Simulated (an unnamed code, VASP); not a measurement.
# Cross-check of TaC between VASP and the unnamed code, part 2 of 2

One calculation is typed for both programs; each brings its own data sets. How far apart do they land? The cell is taken from a series of runs on this material, whose earlier steps may have relaxed, scaled, displaced or heated it; both programs get it as it stands.

VASP 6.6.1 and the unnamed code.

So far: Set-up; VASP: zone-centre phonons, LDA, pair 1.

## 3. The unnamed code: zone-centre phonons, LDA, pair 1

Level of this step: the unnamed code beside VASP: Kohn-Sham DFT, plane waves, LDA (unnamed code).

The unnamed code runs on its PAW soft_1 files.

The same cell, functional (in two slightly different forms), mesh and smearing now go to the unnamed code, which takes its cutoff from its data sets.

Input file input.yaml:

```yaml
crystal:
  lattice:
    - [0.0, 2.1991869086, 2.2730909129]
    - [2.1991869086, 0.0, 2.2730909129]
    - [2.1991869086, 2.1991869086, 0.0]
  atoms:
    - { symbol: C, position: [0.5, 0.5, 0.5] }
    - { symbol: Ta, position: [0.0, 0.0, 0.0] }
kpoints:
  mp_grid: { grid: [16, 16, 16] }
hamiltonian:
  xc: lda
  pseudopotentials: { kind: paw, paw: { folder: soft_1 }, xc_functional: pbe }
scf:
  occupations: { method: methfessel_paxton, width: 0.2 }
output:
  eigenvalues: true
phonons:
  method: dfpt
```

Launch:

```bash
$ dft run input.yaml --threads 4 --pin off --max-ram 10240MiB --backend cpu --events-out ev --progress --plain --runs-dir out
```

Numbers of over 12 decimals in the logs are rounded to 6 here.

The program printed:

```text
zone centre: on kpoints.mp_grid the ground state, and the responses unless they are solved on pairs of k-points, stand on 621 of the mesh's 4096 k-points, reduced under 8 symmetry operations, with k and −k counted as one. Each operation leaves every solved displacement unchanged or reverses it
Engine: dft, aarch64-unknown-linux-gnu
Pseudopotentials: kind: paw
Pseudopotential: C, paw, valence charge 4, recommended cutoff 420 eV (normal), soft_1/C.paw
Pseudopotential: Ta, paw, valence charge 13, recommended cutoff 420 eV (normal), soft_1/Ta.paw
Functional definition: SPW92
  exchange = slater_x
  correlation = pw_c
Crystal: 2 atoms, lattice volume = 21.987 Å³
Basis set: ecut = 420 eV, 427 PW (Γ), exchange–correlation on 48×48×48 points (8 copies of the dense FFT grid, shifted against one another)
Bands: 13, of which v1, the nominal top of the filled ones, is band 9 counted from 1 (8 counted from 0)
Symmetry: 16 space group operations
k-points: 621 of 4096 (irreducible under 8 space group operations)
Non-local potential: C, projectors of the file, l = 0: 2, l = 1: 2, l = 2: 1
Non-local potential: Ta, projectors of the file, l = 0: 3, l = 1: 2, l = 2: 2, l = 3: 1
PAW form: soft (Blöchl's): semilocal exchange-correlation on the pseudo side does not see the compensation charge
PAW frozen core: C, regenerated for the run's functional, and the local potential with it (the file was generated under x = pbe(κ = 0.804, μ = 0.219515), c = pbe(β = 0.066725))
PAW frozen core: Ta, regenerated for the run's functional, and the local potential with it (the file was generated under x = pbe(κ = 0.804, μ = 0.219515), c = pbe(β = 0.066725))
PAW one-centre angular grid: C, 110 points (default); XC on 64 Gauss nodes
PAW one-centre angular grid: Ta, 590 points (default); XC on 64 Gauss nodes
Initial density: superposition of atomic densities (chi_scale 0.1, normalization cell, long waves kept (reshape's long-wave potential 0.00 eV rms))
Initial wavefunctions: pseudopotential atomic-orbital guess
Functional: x = slater, c = lda
SCF iter   1: F=—  HF=-9928.593366 eV  |F-HF|=—  |Δ(HF+E_count)|=         —  Δρ=1.07e-1  dr2=3.51e0  ethr=3.10e-3  ⟨swp⟩=5.0  Hψ=39826  notcnv=0
preconditioner: auto → none  [metal: Δε(μ)=0.017 eV  Ē_g=11.006 eV  σ=0.200 eV  W_gap=0.07  n_scr=8 (ndim 8)  ℏωp=23.8 eV  f_vac=0.000  D(μ)=0.48/eV (n_scr^D=0)  sad-step TF]
SCF iter   2: F=—  HF=-9928.124932 eV  |F-HF|=—  |Δ(HF+E_count)|=   4.68e-1  S|Δr|=    0.00e0  Δρ=7.29e-2  dr2=1.66e0  ethr=3.10e-3  ⟨swp⟩=5.0  Hψ=62090  notcnv=0  defer=1
automatic band count: the SCF goes on with 17 bands, as 13 were too few: they end inside the smearing window of the response
SCF iter   3: F=—  HF=-9927.688482 eV  |F-HF|=—  |Δ(HF+E_count)|=   4.36e-1  S|Δr|=    0.00e0  Δρ=4.08e-3  dr2=1.68e-3  ethr=3.10e-3  ⟨swp⟩=2.0  Hψ=18931  notcnv=0  defer=1779
SCF iter   4: F=—  HF=-9927.688842 eV  |F-HF|=—  |Δ(HF+E_count)|=   3.60e-4  S|Δr|=    0.00e0  Δρ=7.76e-4  dr2=9.35e-5  ethr=9.86e-6  ⟨swp⟩=2.0  Hψ=13695  notcnv=0  defer=1779
SCF iter   5: F=—  HF=-9927.688862 eV  |F-HF|=—  |Δ(HF+E_count)|=   2.02e-5  S|Δr|=    0.00e0  Δρ=8.47e-5  dr2=6.89e-7  ethr=5.50e-7  ⟨swp⟩=2.7  Hψ=14090  notcnv=0  defer=1779
SCF iter   6: F=—  HF=-9927.688862 eV  |F-HF|=—  |Δ(HF+E_count)|=   5.22e-8  S|Δr|=    0.00e0  Δρ=5.70e-6  dr2=3.62e-9  ethr=4.05e-9  ⟨swp⟩=2.5  Hψ=13565  notcnv=0  defer=1779
SCF iter   7: F=—  HF=-9927.688862 eV  |F-HF|=—  |Δ(HF+E_count)|=  1.64e-11  S|Δr|=    0.00e0  Δρ=9.03e-7  dr2=8.09e-11  ethr=2.13e-11  ⟨swp⟩=2.6  Hψ=13534  notcnv=0  defer=1779
SCF iter   8: F=-9927.688862 eV  HF=-9927.688862 eV  |F-HF|=3.64e-12  |Δ(HF+E_count)|=  1.09e-11  S|Δr|=    0.00e0  Δρ=9.02e-8  dr2=8.11e-13  ethr=1.00e-12  ⟨swp⟩=10.1  Hψ=48184  notcnv=0
SCF 1 converged in 8 iterations: F = -9927.688862 eV  dr2 = 8.11e-13
  greatest PAW one-centre occupation: 0.999 electrons in one spin orbital (limit 2), on the Ta atom at site 1 (counted from 0), in its partial waves of l = 0
DFPT response loops at Γ: preconditioner auto → Kerker (q_TF=auto, 2.614 Å⁻¹) (partly filled bands, converged f_vac=0.000); β = 1.00, the filter's whole step (`scf.mixing.beta` (0.50) is not read by the response loops under this deck's `scf.mixing.preconditioner`; to damp them name `kerker` or `kerker_dos`, under which they read `scf.mixing.beta`, and type it under 1.00, their step now; both keys bind the ground state too); Broyden in place of MSR1
SCF converged after 8 iterations
Stability not checked: this state was not tested for a lower state beside it, because cold or Methfessel-Paxton smearing, or corrected tetrahedra, fill the levels in a way that the test cannot read (fill_not_monotonic; see scf.lower_state_search)
Free energy (F): -9927.688862 eV
Harris-Foulkes:  -9927.688862 eV  (|F-HF|=3.64e-12)
Internal energy: -9927.688805 eV  (E = F + TS)
E sigma→0 (E₀):  -9927.688848 eV
Entropy (-TS):   -0.000057 eV (-0.029 meV/atom)
Fermi energy:    19.658181 eV
--- Per-component energies (eV) ---
  E_band       = -69.073669
  E_kinetic    = 481.038843
  E_local      = -550.045673  (includes V_loc(G=0)·N_el)
  E_nonlocal   = 18.638024
  E_hartree    = 195.511006
  E_xc         = -366.637869
  E_vxc        = -293.679652  (∫ρ·V_xc dr)
  E_paw        = -8150.169069  (= ΣΔE_a)
  E_vpaw       = -116.047346  (= ΣTr[D̂ρ^β])
  E_aug_tail   = 0.000120  (compensation charges beyond the density's cutoff)
  E_ewald      = -1556.346016
  E_core_change = 0.321830  (= ΣΔE_core)
  E_smearing   = -0.000057  (= −TS)
  E_closure    = 0.000000  (closes the sum)
  Σ components = -9927.688862   (vs F -9927.688862, Δ=0.00e0)
--- Band table (eV; the first three rows and the last of 621) ---
  k-point 0: bands = [... 5 lower, 18.0492, 18.4401, 18.4401, 19.0890, 19.2662, 19.2662, 20.0336, 20.5390, ... 4 higher]
  k-point 1: bands = [... 5 lower, 17.6802, 17.9458, 18.2007, 18.7672, 18.8858, 19.5698, 20.9074, 21.3765, ... 4 higher]
  k-point 2: bands = [... 5 lower, 16.6950, 17.0896, 17.3083, 18.9207, 19.0480, 19.9842, 22.2355, 22.7483, ... 4 higher]
  k-point 620: bands = [... 5 lower, 14.8919, 15.1271, 18.1017, 18.1017, 22.2787, 23.7463, 23.7463, 26.2703, ... 4 higher]
--- Phonons (Γ-DFPT): 4 representative perturbations + reference, on 621 of 4096 k-points (Σ response iterations 12) ---
  k mesh reduced under 8 symmetry operations, with k and −k counted as one. Each operation leaves every solved displacement unchanged or reverses it
  ASR residual: 4.087e-5 → 0.000e0 eV/Å²; symmetrization residual: 8.565e-7 eV/Å²
  ASR residual per site (eV/Å²): 4.09e-5 1.71e-5
  Γ frequencies (cm⁻¹): 0.00 0.00 0.00 463.36 587.20 587.20
  non-analytic LO–TO correction: not included (Born effective charges unavailable; polar crystals: no LO–TO splitting at Γ)
```

Run time: 20 s. Hardware: 4 threads of Arm Neoverse V1, shared host; peak memory 0.84 GiB.

## 4. Comparison

Known differences besides the potentials themselves: the two LDA forms differ slightly; the data sets hold 17 valence electrons in the unnamed code (on its PAW soft_1 files) and 15 in VASP; the cutoff is 420 eV in the unnamed code and 600 eV in VASP; VASP's log shows a relativistic correction to its local exchange, the unnamed code's none. Total energies have different zeros and are not compared.

Compared:

```csv
quantity,unnamed code,VASP,difference
optical mode 1 (cm⁻¹),463.4,465.0,-0.35 %
optical mode 2 to 3 (cm⁻¹),587.2,589.4,-0.37 %
```

Modes are paired by rising frequency, not by their patterns, so a pair may set unlike modes beside each other; they are those without the splitting of longitudinal modes.

## 5. The unnamed code: zone-centre phonons, LDA, pair 2

Second derivatives magnify differences that forces hide, and they need a tight electronic threshold. The cell compared in this pair holds 22.14 Å³, against 21.99 Å³ for the pair before.

The cell is taken from a series of runs on this material, whose earlier steps may have relaxed, scaled, displaced or heated it; both programs get it as it stands.

input.yaml, the sections that differ from step 3:

```yaml
crystal:
  lattice:
    - [0.0, 2.1960963553, 2.2951597567]
    - [2.1960963553, 0.0, 2.2951597567]
    - [2.1960963553, 2.1960963553, 0.0]
  atoms:
    - { symbol: C, position: [0.5, 0.5, 0.5] }
    - { symbol: Ta, position: [0.0, 0.0, 0.0] }
# kpoints, hamiltonian, scf, output, phonons: as in step 3
```

The program printed:

```text
[...]
Crystal: 2 atoms, lattice volume = 22.138 Å³
Basis set: ecut = 420 eV, 427 PW (Γ), exchange–correlation on 48×48×48 points (8 copies of the dense FFT grid, shifted against one another)
Bands: 13, of which v1, the nominal top of the filled ones, is band 9 counted from 1 (8 counted from 0)
Symmetry: 16 space group operations
k-points: 621 of 4096 (irreducible under 8 space group operations)
[...]
k-point 2: bands = [... 5 lower, 16.5577, 16.9195, 17.2086, 18.7652, 18.9345, 19.8374, 21.9595, 22.6541, ... 4 higher]
  k-point 620: bands = [... 5 lower, 14.6715, 15.0284, 18.0031, 18.0031, 22.1030, 23.5463, 23.5463, 25.9429, ... 4 higher]
[...]
ASR residual: 3.886e-5 → 0.000e0 eV/Å²; symmetrization residual: 5.720e-7 eV/Å²
  ASR residual per site (eV/Å²): 3.89e-5 6.34e-6
  Γ frequencies (cm⁻¹): 0.00 0.00 0.00 430.47 589.82 589.82
[...]
[key lines of the parts left out:]
SCF converged after 8 iterations
Free energy (F): -9927.657880 eV
Fermi energy:    19.512409 eV
```

Elapsed: 21 s, on 4 threads of Arm Neoverse V1, shared host; peak memory 0.85 GiB.

## 6. VASP: zone-centre phonons, LDA, pair 2

The same cell, functional (in two slightly different forms), mesh and smearing now go to VASP, with its own data sets.

Input file INCAR:

```
SYSTEM = TaC
PREC = Accurate
ENCUT = 600
EDIFF = 1E-08
NELM = 120
ISMEAR = 1
SIGMA = 0.2
LREAL = .FALSE.
ALGO = Normal
GGA = CA
NBANDS = 13
LASPH = .TRUE.
LORBIT = 11
LWAVE = .FALSE.
LCHARG = .FALSE.
ISIF = 2
IBRION = 8
GGA_COMPAT = .FALSE.
KPAR = 2
```

Input file POSCAR:

```
TaC
1.0
    0.0000000000      2.1960963553      2.2951597567
    2.1960963553      0.0000000000      2.2951597567
    2.1960963553      2.1960963553      0.0000000000
C Ta
1 1
Direct
    0.5000000000      0.5000000000      0.5000000000
    0.0000000000      0.0000000000      0.0000000000
```

Input file KPOINTS:

```
Automatic mesh
0
Gamma
16 16 16
0 0 0
```

PAW data sets: C and Ta_pv (LDA family, release 64).

Launch:

```bash
$ mpirun -np 2 vasp_std
```

The program printed:

```text
[... set-up lines as in an earlier step ...]
 entering main loop
       N       E                     dE             d eps       ncg     rms          rms(c)
DAV:   1     0.855365616972E+02    0.85537E+02   -0.86471E+03  9074   0.126E+03
DAV:   2    -0.246230236860E+02   -0.11016E+03   -0.10509E+03 10862   0.315E+02
DAV:   3    -0.277112387390E+02   -0.30882E+01   -0.30441E+01 11358   0.468E+01
DAV:   4    -0.277378437497E+02   -0.26605E-01   -0.26513E-01 10044   0.445E+00
[...]
DAV:  12    -0.242243437647E+02    0.15241E-06   -0.89502E-06 10929   0.275E-02    0.410E-03
DAV:  13    -0.242243436889E+02    0.75744E-07   -0.31150E-07 10797   0.403E-03    0.227E-03
DAV:  14    -0.242243436855E+02    0.34204E-08   -0.16106E-08  8667   0.138E-03
   1 F= -.24224344E+02 E0= -.24223958E+02  d E =-.115699E-02
 Linear response reoptimize wavefunctions to high precision
DAV:   1    -0.242243436852E+02    0.32969E-09   -0.14477E-09  8895   0.342E-04
DAV:   2    -0.242243436852E+02   -0.45475E-11   -0.14989E-10  5062   0.108E-04
 Linear response DOF=           4
 Linear response progress:
[...]
RMM:  14    -0.166198477766E+00   -0.12639E-07   -0.47375E-08 25139   0.440E-05    0.446E-06
RMM:  15    -0.166198503251E+00   -0.25485E-07   -0.36978E-08 28078   0.299E-05    0.340E-06
RMM:  16    -0.166198507041E+00   -0.37897E-08   -0.23190E-08 19772   0.185E-05    0.354E-06
 first order change of Fermi-energy   0.47116E-04
 force on displaced ion       2 direction 1 : -14.512   0.000   0.000
 Linear response progress:
  Degree of freedom:   4/  4
       N       E                     dE             d eps       ncg     rms          rms(c)
RMM:   1    -0.144685002652E+00   -0.14469E+00    0.10559E+01  9493   0.256E+01
RMM:   2    -0.172807751907E+00   -0.28123E-01   -0.29940E-02 14380   0.162E+00    0.992E-02
RMM:   3    -0.171968380702E+00    0.83937E-03   -0.12300E-03 16528   0.235E-01    0.487E-02
RMM:   4    -0.171351225360E+00    0.61716E-03   -0.18390E-04 17723   0.934E-02    0.192E-02
[...]
RMM:  11    -0.171138488240E+00   -0.61154E-07   -0.20652E-07 19380   0.160E-04    0.132E-05
RMM:  12    -0.171138631138E+00   -0.14290E-06   -0.12342E-07 17436   0.914E-05    0.111E-06
RMM:  13    -0.171138639110E+00   -0.79724E-08   -0.64579E-08 18876   0.504E-05    0.160E-06
 first order change of Fermi-energy   0.81298E-04
 force on displaced ion       2 direction 3 :   0.000   0.000  -7.723
 Linear response finished
```

OUTCAR, selected parts (step 6):

```text
  Total        0.2286485      0.2286485     -3.3582715      0.0000000     -0.0000000      0.0000000
  in kB       16.5475349     16.5475349   -243.0416420      0.0000000     -0.0000000      0.0000000
  external PRESSURE =     -69.9821907 kB  Pullay stress =       0.0000000 kB

 POSITION                                       TOTAL-FORCE (eV/Angst)
 -----------------------------------------------------------------------------------
      2.19610      2.19610      2.29516         0.000000      0.000000      0.000000
      0.00000      0.00000      0.00000        -0.000000     -0.000000      0.000000
 -----------------------------------------------------------------------------------
    total drift:                                0.000000      0.000000      0.000000

[... 1 part as in an earlier step ...]

[... 1 further part left out ...]
```

## 7. Differences

What differs besides the data sets and the points named for the pairs above, as far as they apply: the data sets hold 17 valence electrons in the unnamed code (on its PAW soft_1 files) and 15 in VASP. Total energies have different zeros and are not compared.

Both answers:

```csv
quantity,unnamed code,VASP,difference
optical mode 1 (cm⁻¹),430.5,431.9,-0.34 %
optical mode 2 to 3 (cm⁻¹),589.8,592.0,-0.36 %
```

Modes are paired by rising frequency, not by their patterns, so a pair may set unlike modes beside each other; they are those without the splitting of longitudinal modes.

## 8. Results

```json
{
  "r.m.s. difference of the optical zone-centre modes, each program's sorted by frequency (zone-centre phonons, LDA, pair 1)": "2.0 cm⁻¹",
  "r.m.s. difference of the optical zone-centre modes, each program's sorted by frequency (zone-centre phonons, LDA, pair 2)": "1.9 cm⁻¹"
}
```

What this shows: The r.m.s. difference of the optical zone-centre modes, each program's sorted by frequency is 2.0 cm⁻¹ (zone-centre phonons, LDA, pair 1). The data sets hold unlike numbers of valence electrons (17 in the unnamed code and 15 in VASP), so part of the differences may come from the potentials. How closely two codes agree says nothing of how well the functional describes the real material.

[Lines on the potential files, build, host, timing and source positions are cut from VASP's logs without a mark.]

[Logs are printed without paths, hosts, clocks, repeated set-up lines and the standing remarks that a program may print on its own settings, such as how far it seeks lower states.]

[Hosts, paths, dates, database ids (printed as entryN), source tags and the programs' standing remarks are cut or masked in the printed files.]

[VASP runs that did not converge can be left out without a line of their own.]
